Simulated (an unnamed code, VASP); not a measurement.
# Sr2ZnSbN in two plane-wave programs

Wanted: the spread between two codes on one cell, functional and k mesh. The cell is invented: As first built, before any earlier steps moved the atoms: it takes the Sr2ZnSb2 structure with some of its atoms replaced by other elements, volume scaled by an estimate. It may not be a known or stable phase. The cell comes out of the VASP series on this material, whose earlier steps may have relaxed, scaled or displaced it; both programs get it as it stands.

Main program and level: unnamed code; plane waves, with VASP 6.6.1 beside it; single point at PBEsol and band structure at PBEsol.

### 1. The structure

The structure is hexagonal, space group P-6m2 (No. 187). The conventional cell has a = 4.171 Å, b = 4.171 Å, c = 8.255 Å, α = 90.00°, β = 90.00°, γ = 120.00°. Nearest to Sb lie 3 Zn at 2.41 Å. Sr has 3 N at 2.81 Å and 1 Sr at 2.90 Å nearest. Zn has 3 Sb at 2.41 Å nearest. Nearest to N lie 6 Sr at 2.81 Å. As first built, before any earlier steps moved the atoms: sites of the Sr2ZnSb2 structure (space group 187) filled with other elements, volume scaled by an estimate. Farther neighbours and most contacts between anions are not listed.

Structure file:

```
Sb Sr Zn N
1.0
     4.17133    0.00000    0.00000
    -2.08567    3.61248    0.00000
     0.00000    0.00000    8.25465
Sb Sr Zn N
1 2 1 1
Direct
  0.00000 0.00000 0.00000
  0.33333 0.66667 0.67569
  0.33333 0.66667 0.32431
  0.66667 0.33333 0.00000
  0.66667 0.33333 0.50000
```

### 2. The unnamed code: single point, PBEsol

The unnamed code runs on its default PAW (the set named soft_2) files.

A single point gives forces, pressure and levels at one fixed geometry, so differences don't come from the geometry; what else differs is listed under the comparison.

Contents of input.yaml:

```yaml
crystal:
  lattice:
    - [4.1713346955, 0.0, 0.0]
    - [-2.0856673477, 3.6124822935, 0.0]
    - [0.0, 0.0, 8.2546526155]
  atoms:
    - { symbol: Sb, position: [0.0, 0.0, 0.0] }
    - { symbol: Sr, position: [0.33333333, 0.66666667, 0.6756948073] }
    - { symbol: Sr, position: [0.33333333, 0.66666667, 0.3243051927] }
    - { symbol: Zn, position: [0.66666667, 0.33333333, 0.0] }
    - { symbol: "N", position: [0.66666667, 0.33333333, 0.5] }
hamiltonian:
  xc: pbesol
  pseudopotentials: { kind: paw }
kpoints:
  mp_grid: { grid: [7, 7, 4] }
scf:
  occupations: { method: gaussian, width: 0.05 }
  n_extra_bands: 5
output:
  forces: true
  stress: true
  eigenvalues: true
```

Started as:

```sh
> dft run input.yaml --threads 2 --pin off --max-ram 4608MiB --backend cpu --events-out ev --progress --plain --runs-dir out
```

Numbers of over 12 decimals in the logs are rounded to 6 here.

Log:

```text
scf.n_extra_bands = 5 over 26 filled bands (N_el = 52.0): the run solves 31 bands
Engine: dft, aarch64-unknown-linux-gnu
Pseudopotentials: kind: paw
Pseudopotential: Sb, paw, valence charge 15, recommended cutoff 420 eV (normal), Sb.paw
Pseudopotential: Sr, paw, valence charge 10, recommended cutoff 420 eV (normal), Sr.paw
Pseudopotential: Zn, paw, valence charge 12, recommended cutoff 420 eV (normal), Zn.paw
Pseudopotential: N, paw, valence charge 5, recommended cutoff 420 eV (normal), N.paw
Functional definition: PBEsol
  exchange = pbesol_x
  correlation = pbesol_c
Crystal: 5 atoms, lattice volume = 124.388 Å³
Basis set: ecut = 420 eV, 2409 PW (Γ), exchange–correlation on 60×60×120 points (8 copies of the dense FFT grid, shifted against one another)
Bands: 31, of which v1, the nominal top of the filled ones, is band 26 counted from 1 (25 counted from 0)
Symmetry: 12 space group operations
Space group: P-6m2 (ITA 187), of the structure as read, at distance tolerance 5.0e-5 Å
k-points: 24 of 196 (time reversal used)
Non-local potential: Sb, projectors of the file, l = 0: 2, l = 1: 2, l = 2: 2, l = 3: 2
Non-local potential: Sr, projectors of the file, l = 0: 3, l = 1: 2, l = 2: 2
Non-local potential: Zn, projectors of the file, l = 0: 2, l = 1: 2, l = 2: 3, l = 3: 1
Non-local potential: N, projectors of the file, l = 0: 2, l = 1: 2, l = 2: 1
PAW form: soft (Blöchl's): semilocal exchange-correlation on the pseudo side does not see the compensation charge
PAW frozen core: Sb, regenerated for the run's functional, and the local potential with it (the file was generated under x = pbe(κ = 0.804, μ = 0.219515), c = pbe(β = 0.066725))
PAW frozen core: Sr, regenerated for the run's functional, and the local potential with it (the file was generated under x = pbe(κ = 0.804, μ = 0.219515), c = pbe(β = 0.066725))
PAW frozen core: Zn, regenerated for the run's functional, and the local potential with it (the file was generated under x = pbe(κ = 0.804, μ = 0.219515), c = pbe(β = 0.066725))
PAW frozen core: N, regenerated for the run's functional, and the local potential with it (the file was generated under x = pbe(κ = 0.804, μ = 0.219515), c = pbe(β = 0.066725))
PAW one-centre angular grid: Sb, 590 points (default); XC on 64 Gauss nodes
PAW one-centre angular grid: Sr, 110 points (default); XC on 64 Gauss nodes
PAW one-centre angular grid: Zn, 590 points (default); XC on 64 Gauss nodes
PAW one-centre angular grid: N, 110 points (default); XC on 64 Gauss nodes
Initial density: superposition of atomic densities (neutral atoms: chi_scale 0, normalization atom), corrected by the library's trained network
Initial wavefunctions: pseudopotential atomic-orbital guess
Functional: x = pbesol(κ = 0.804, μ = 0.123457), c = pbesol(β = 0.046)
SCF iter   1: F=—  HF=-17053.659558 eV  |F-HF|=—  |Δ(HF+E_count)|=         —  Δρ=1.31e-2  dr2=3.38e-1  ethr=1.77e-3  ⟨swp⟩=10.3  Hψ=4236  notcnv=0
preconditioner: auto → Resta (q_TF=auto, 2.359 Å⁻¹)  ε∞=4.0  [insulator: Δε(μ)=0.253 eV  Ē_g=11.945 eV  σ=0.050 eV  W_gap=1.00  n_scr=36 (ndim 8)  ℏωp=20.5 eV  f_vac=0.002  D(μ)=0.00/eV (n_scr^D=0)  ε∞_Penn≈4.0]
SCF iter   2: F=—  HF=-17053.618188 eV  |F-HF|=—  |Δ(HF+E_count)|=   4.14e-2  Δρ=3.00e-3  dr2=1.89e-2  ethr=6.50e-4  ⟨swp⟩=2.1  Hψ=1058  notcnv=0  defer=13
SCF iter   3: F=—  HF=-17053.616136 eV  |F-HF|=—  |Δ(HF+E_count)|=   2.05e-3  Δρ=9.24e-4  dr2=8.19e-4  ethr=3.63e-5  ⟨swp⟩=2.0  Hψ=851  notcnv=0  defer=22
SCF iter   4: F=—  HF=-17053.616083 eV  |F-HF|=—  |Δ(HF+E_count)|=   5.26e-5  Δρ=4.84e-4  dr2=2.77e-4  ethr=1.57e-6  ⟨swp⟩=2.0  Hψ=969  notcnv=0  defer=22
SCF iter   5: F=—  HF=-17053.616026 eV  |F-HF|=—  |Δ(HF+E_count)|=   5.73e-5  Δρ=1.16e-4  dr2=1.77e-5  ethr=5.33e-7  ⟨swp⟩=2.0  Hψ=973  notcnv=0  defer=22
SCF iter   6: F=—  HF=-17053.616015 eV  |F-HF|=—  |Δ(HF+E_count)|=   1.14e-5  Δρ=4.07e-5  dr2=2.01e-6  ethr=3.40e-8  ⟨swp⟩=2.0  Hψ=1181  notcnv=0  defer=22
SCF iter   7: F=—  HF=-17053.616014 eV  |F-HF|=—  |Δ(HF+E_count)|=   3.92e-7  Δρ=1.57e-5  dr2=2.33e-7  ethr=3.86e-9  ⟨swp⟩=2.0  Hψ=1297  notcnv=0  defer=22
SCF iter   8: F=-17053.616014 eV  HF=-17053.616014 eV  |F-HF|=2.69e-9  |Δ(HF+E_count)|=   2.23e-8  Δρ=2.57e-6  dr2=9.03e-9  ethr=1.92e-10  ⟨swp⟩=11.5  Hψ=4020  notcnv=0
SCF 1 converged in 8 iterations: F = -17053.616014 eV  dr2 = 9.03e-9
  greatest PAW one-centre occupation: 0.996 electrons in one spin orbital (limit 2), on the Sb atom at site 0 (counted from 0), in its partial waves of l = 2
SCF converged after 8 iterations
Free energy (F): -17053.616014 eV
Harris-Foulkes:  -17053.616014 eV  (|F-HF|=2.69e-9)
Internal energy: -17053.616014 eV  (E = F + TS)
E sigma→0 (E₀):  -17053.616014 eV
Fermi energy:    8.326815 eV
--- Per-component energies (eV) ---
  E_band       = -348.120154
  E_kinetic    = 955.732435
  E_local      = -5724.104087  (includes V_loc(G=0)·N_el)
  E_nonlocal   = 1428.704599
  E_hartree    = 2264.317316
  E_xc         = -677.150913
  E_vxc        = -549.678162  (∫ρ·V_xc dr)
  E_paw        = -11698.412127  (= ΣΔE_a)
  E_vpaw       = -987.407973  (= ΣTr[D̂ρ^β])
  E_aug_tail   = -0.000275  (compensation charges beyond the density's cutoff)
  E_ewald      = -3604.128969
  E_core_change = 1.426006  (= ΣΔE_core)
  E_smearing   = -0.000000  (= −TS)
  E_closure    = -0.000000  (closes the sum)
  Σ components = -17053.616014   (vs F -17053.616014, Δ=0.00e0)
--- Forces (eV/Å), atoms counted from 1 ---
  atom   1  Sb     0.00000000     0.00000000     0.00000000
  atom   2  Sr     0.00000000    -0.00000000    -0.03276872
  atom   3  Sr     0.00000000    -0.00000000     0.03276872
  atom   4  Zn     0.00000000    -0.00000000    -0.00000000
  atom   5  N      0.00000000     0.00000000     0.00000000
  max |Σ_I F_I| component: 3.42e-16 eV/Å
--- Stress (GPa, compression-positive) ---
       -0.254956       0.000000      -0.000000
       -0.000000      -0.254956       0.000000
       -0.000000       0.000000      -0.249260
  P = ⅓ Tr σ = -0.2531 GPa (-2.531 kbar)
--- Band table (eV; the first three rows and the last of 24) ---
  k-point 0: bands = [... 22 lower, 7.5620, 7.6470, 8.1387, 8.1387, 9.2586, 9.7992, 11.1139, 11.1139, ... 1 higher]
  k-point 1: bands = [... 22 lower, 7.6337, 7.6337, 8.0383, 8.0383, 9.8362, 9.9033, 11.2678, 11.2678, ... 1 higher]
  k-point 2: bands = [... 22 lower, 7.8164, 7.8164, 7.8279, 7.8279, 9.8930, 10.5723, 11.5585, 11.5585, ... 1 higher]
  k-point 23: bands = [... 22 lower, 6.3543, 7.1279, 7.8132, 7.8196, 8.5219, 11.0685, 11.4357, 12.1400, ... 1 higher]
```

The job ended after 5.6 s (2 threads of Arm Neoverse V1, shared host; peak memory 0.4 GiB).

Reading the cycles: dr2 is the Hartree energy of the density residual (eV), the measure of convergence; HF is the Harris–Foulkes estimate of the energy, which meets the free energy F at convergence.

The run ends at a pressure of -0.25 GPa, with forces up to 0.033 eV/Å.

### 3. VASP: single point, PBEsol

The same cell, functional, mesh and smearing now go to VASP, with its own data sets and cutoff.

Lines of VASP's logs that name or quote its potential files are left out.

Contents of INCAR:

```
SYSTEM = Sr2ZnSbN
PREC = Accurate
ENCUT = 520
EDIFF = 1E-06
NELM = 100
ISMEAR = 0
SIGMA = 0.05
LREAL = .FALSE.
ALGO = Normal
GGA = PS
NBANDS = 27
LORBIT = 11
LWAVE = .FALSE.
LCHARG = .TRUE.
ISIF = 2
LELF = .TRUE.
LVHAR = .TRUE.
```

Contents of POSCAR:

```
Sr2ZnSbN
1.0
    4.1713346955      0.0000000000      0.0000000000
   -2.0856673477      3.6124822935      0.0000000000
    0.0000000000      0.0000000000      8.2546526155
Sb Sr Zn N
1 2 1 1
Direct
    0.0000000000      0.0000000000      0.0000000000
    0.3333333300      0.6666666700      0.6756948073
    0.3333333300      0.6666666700      0.3243051927
    0.6666666700      0.3333333300      0.0000000000
    0.6666666700      0.3333333300      0.5000000000
```

Contents of KPOINTS:

```
Automatic mesh
0
Gamma
7 7 4
0 0 0
```

Potentials, in the order of the species: Sb, Sr_sv, Zn and N (PBE family, release 64).

Started as:

```sh
> mpirun -np 2 vasp_std
```

Log:

```text
[banner, memory and clock lines left out]
running    2 mpi-ranks, on    1 nodes
 distrk:  each k-point on    2 cores,    1 groups
 distr:  one band on    1 cores,    2 groups

 POSCAR found type information on POSCAR SbSrZnN
 POSCAR found :  4 types and       5 ions
|                                                                             |
|               ----> ADVICE to this user running VASP <----                  |
|                                                                             |
|     You enforced a specific xc type in the INCAR file but a different       |
|     [... a line on the potential file left out ...]
|     I HOPE YOU KNOW WHAT YOU ARE DOING!                                     |
|                                                                             |

 LDA part: xc-table for (Slater+PW92), standard interpolation
|                                                                             |
|           W    W    AA    RRRRR   N    N  II  N    N   GGGG   !!!           |
|           W    W   A  A   R    R  NN   N  II  NN   N  G    G  !!!           |
|           W    W  A    A  R    R  N N  N  II  N N  N  G       !!!           |
|           W WW W  AAAAAA  RRRRR   N  N N  II  N  N N  G  GGG   !            |
|           WW  WW  A    A  R   R   N   NN  II  N   NN  G    G                |
|           W    W  A    A  R    R  N    N  II  N    N   GGGG   !!!           |
|                                                                             |
|     The number of bands has been changed from the values supplied in        |
|     The orbitals not found in the WAVECAR file will be initialized with     |
|     random numbers, which is usually adequate. For correlated               |
|     calculations, however, you should redo the groundstate calculation.     |
|     I found NBANDS = 27. Now, NBANDS = 28.                                  |
|                                                                             |

 POSCAR, INCAR and KPOINTS ok, starting setup
 FFT: planning ... GRIDC
 FFT: planning ... GRID_SOFT
 FFT: planning ... GRID
 WAVECAR not read
 entering main loop
       N       E                     dE             d eps       ncg     rms          rms(c)
DAV:   1     0.324577371432E+03    0.32458E+03   -0.19113E+04  1344   0.146E+03
DAV:   2     0.134124796052E+02   -0.31116E+03   -0.30091E+03  1444   0.358E+02
DAV:   3    -0.229138299555E+02   -0.36326E+02   -0.36064E+02  1904   0.111E+02
DAV:   4    -0.246786911609E+02   -0.17649E+01   -0.17585E+01  2056   0.201E+01
DAV:   5    -0.247448169080E+02   -0.66126E-01   -0.66096E-01  1948   0.336E+00    0.211E+01
DAV:   6    -0.209191748247E+02    0.38256E+01   -0.36378E+01  1808   0.439E+01    0.204E+01
DAV:   7    -0.203379899686E+02    0.58118E+00   -0.59916E+00  1636   0.102E+01    0.116E+01
DAV:   8    -0.201221764081E+02    0.21581E+00   -0.13482E+00  1596   0.679E+00    0.152E+00
DAV:   9    -0.201202105544E+02    0.19659E-02   -0.92331E-02  2092   0.261E+00    0.835E-01
DAV:  10    -0.201199846794E+02    0.22588E-03   -0.69283E-03  1700   0.522E-01    0.412E-01
DAV:  11    -0.201201926984E+02   -0.20802E-03   -0.18091E-03  1752   0.307E-01    0.704E-02
DAV:  12    -0.201201702181E+02    0.22480E-04   -0.49524E-04  2052   0.127E-01    0.361E-02
DAV:  13    -0.201201783301E+02   -0.81120E-05   -0.71527E-05  1704   0.588E-02    0.150E-02
DAV:  14    -0.201201781698E+02    0.16026E-06   -0.19421E-05  1776   0.201E-02    0.708E-03
DAV:  15    -0.201201781458E+02    0.24032E-07   -0.63235E-06  1480   0.107E-02
   1 F= -.20120178E+02 E0= -.20120178E+02  d E =-.166720E-08
```

Parts of OUTCAR (step 3):

```text
ion  position               nearest neighbor table
   1  0.000  0.000  0.000-   4 2.41   4 2.41   4 2.41   2 3.60   3 3.60   2 3.60   3 3.60   2 3.60
                             3 3.60
   2  0.333  0.667  0.676-   5 2.81   5 2.81   5 2.81   3 2.90   1 3.60   4 3.60   1 3.60   4 3.60
                             4 3.60   1 3.60   3 5.08   3 5.08   3 5.08   3 5.08   3 5.08   3 5.08
   3  0.333  0.667  0.324-   5 2.81   5 2.81   5 2.81   2 2.90   1 3.60   4 3.60   1 3.60   4 3.60
                             4 3.60   1 3.60   2 5.08   2 5.08   2 5.08   2 5.08   2 5.08   2 5.08
   4  0.667  0.333  0.000-   1 2.41   1 2.41   1 2.41   3 3.60   2 3.60   3 3.60   2 3.60   3 3.60
                             2 3.60
   5  0.667  0.333  0.500-   2 2.81   3 2.81   2 2.81   3 2.81   2 2.81   3 2.81

  LATTYP: Found a hexagonal cell.
 ALAT       =     4.1713346955
 C/A-ratio  =     1.9788996132

 Subroutine GETGRP returns: Found 12 space group operations
 (whereof 12 operations were pure point group operations)

The static configuration has the point symmetry D_3h.

 Found     24 irreducible k-points:

   k-points           NKPTS =     24   k-points in BZ     NKDIM =     24   number of bands    NBANDS=     28

   dimension x,y,z NGX =    32 NGY =   32 NGZ =   64
   dimension x,y,z NGXF=    64 NGYF=   64 NGZF=  128

   ENCUT  =  520.0 eV  38.22 Ry    6.18 a.u.   7.76  7.76 15.35*2*pi/ulx,y,z

   NELECT =      42.0000    total number of electrons

 k-points in reciprocal lattice and weights: Automatic mesh
   0.00000000  0.00000000  0.00000000       0.005
   0.14285714  0.00000000  0.00000000       0.031
   0.28571429 -0.00000000  0.00000000       0.031
   0.42857143  0.00000000  0.00000000       0.031
   0.14285714  0.14285714  0.00000000       0.031
   0.28571429  0.14285714  0.00000000       0.061
   0.42857143  0.14285714  0.00000000       0.031
   0.28571429  0.28571429  0.00000000       0.031
   0.00000000  0.00000000  0.25000000       0.010
[...]
0.42857143  0.14285714  0.50000000       0.031
   0.28571429  0.28571429  0.50000000       0.031

 average (electrostatic) potential at core
       1 -88.7901       2 -37.2621       3 -37.2621       4 -36.8514       5 -63.3346

 E-fermi :   3.4435

 k-point     1 :       0.0000    0.0000    0.0000
  band No.  band energies     occupation
    ...
     17       2.6771      2.00000
     18       2.6771      2.00000
     19       2.7611      2.00000
     20       3.2649      2.00000
     21       3.2649      2.00000
     22       4.3748      0.00000
     23       4.9424      0.00000
     24       6.2169      0.00000
     25       6.2169      0.00000
     26       6.5813      0.00000
    ...

 k-point     2 :       0.1429    0.0000    0.0000
  band No.  band energies     occupation
    ...
     17       1.2178      2.00000
     18       2.3556      2.00000
     19       2.6723      2.00000
     20       2.7961      2.00000
     21       3.0288      2.00000
     22       4.8340      0.00000
     23       5.3548      0.00000
     24       6.5950      0.00000
     25       6.6767      0.00000
     26       6.9590      0.00000
    ...

 k-point     3 :       0.2857   -0.0000    0.0000
  band No.  band energies     occupation
    ...
     17       0.4285      2.00000
     18       1.5518      2.00000
     19       2.3383      2.00000
     20       2.7826      2.00000
     21       2.9992      2.00000
     22       4.5594      0.00000
     23       5.4990      0.00000
     24       5.9614      0.00000
     25       7.0347      0.00000
     26       7.7863      0.00000
    ...

  Total        0.0098061      0.0098061      0.0105348      0.0000000     -0.0000000      0.0000000
  in kB        0.1263069      0.1263069      0.1356930      0.0000000     -0.0000000      0.0000000
  external PRESSURE =       0.1294356 kB  Pullay stress =       0.0000000 kB

  energy-cutoff  :      520.00
  volume of cell :      124.39
      direct lattice vectors                 reciprocal lattice vectors
     4.171334695  0.000000000  0.000000000     0.239731422  0.138408983  0.000000000
    -2.085667348  3.612482293  0.000000000     0.000000000  0.276817966  0.000000000
     0.000000000  0.000000000  8.254652615     0.000000000  0.000000000  0.121143802

 POSITION                                       TOTAL-FORCE (eV/Angst)
 -----------------------------------------------------------------------------------
      0.00000      0.00000      0.00000         0.000000      0.000000      0.000000
     -0.00000      2.40832      5.57763         0.000000     -0.000000      0.003146
     -0.00000      2.40832      2.67703         0.000000     -0.000000     -0.003146
      2.08567      1.20416      0.00000         0.000000      0.000000      0.000000
      2.08567      1.20416      4.12733        -0.000000      0.000000      0.000000
 -----------------------------------------------------------------------------------
    total drift:                                0.000014     -0.000000      0.000000

  FREE ENERGIE OF THE ION-ELECTRON SYSTEM (eV)
  ---------------------------------------------------
  free  energy   TOTEN  =       -20.1201781458 eV

  energy  without entropy=      -20.1201781441  energy(sigma->0) =      -20.12017814

 total charge
# of ion       s       p       d       tot
------------------------------------------
    1        1.103   1.501   0.034   2.638
    2        2.018   5.728   0.233   7.979
    3        2.018   5.728   0.233   7.979
    4        0.655   0.605   9.736  10.996
    5        1.251   2.204   0.000   3.454
--------------------------------------------------
tot          7.044  15.766  10.237  33.047

[... 3 further parts left out ...]
```

The run ends at a pressure of 0.01 GPa, with forces up to 0.0031 eV/Å.

### 4. Side by side

Known differences besides the PAW data sets themselves: the data sets hold 52 valence electrons in the unnamed code (default PAW (the set named soft_2) files) and 42 in VASP; the cutoff is 420 eV in the unnamed code and 520 eV in VASP; the unnamed code makes its cores anew for this functional, VASP keeps those of its PBE data sets; VASP leaves aspherical gradient terms in its spheres out (LASPH is not set), the unnamed code keeps them. Total energies have different zeros and are not compared.

Compared:

| quantity | unnamed code | VASP | difference |
| --- | --- | --- | --- |
| pressure (GPa) | -0.25 | 0.01 | -0.27 |
| gap on the k mesh (eV) | 0.383 | 0.365 | +0.019 |

At this near-relaxed geometry the largest component of a force difference is 36 meV/Å. The unnamed code's pressure holds a Pulay correction of 0.10 GPa; VASP's holds none.

### 5. What moves the difference

The difference is large enough to ask for its cause, so further runs change the set-up of one program at a time, as the table lists.

| run | r.m.s. force difference (meV/Å) |
| --- | --- |
| as above | 13 |
| cores kept as stored, as VASP does, whose cores stay as stored | 13 |
| unnamed code's larger PAW set (cutoff 900 eV) | 13 |
| norm-conserving potentials (cutoff 1143 eV) | 13 |

Wall times of the further runs, in the table's order: the unnamed code 5.6 s, the unnamed code 25 s and the unnamed code 22 s, on 2 threads of Arm Neoverse V1, shared host.

(Part 1 of 2 ends here.)

[Lines on the potential files, build, host, timing and source positions are cut from VASP's logs without a mark.]

[Logs are printed without paths, hosts, clocks, repeated set-up lines and the standing remarks that a program may print on its own settings, such as how far it seeks lower states.]

[Hosts, paths, dates, database ids (printed as entryN), source tags and the programs' standing remarks are cut or masked in the printed files.]
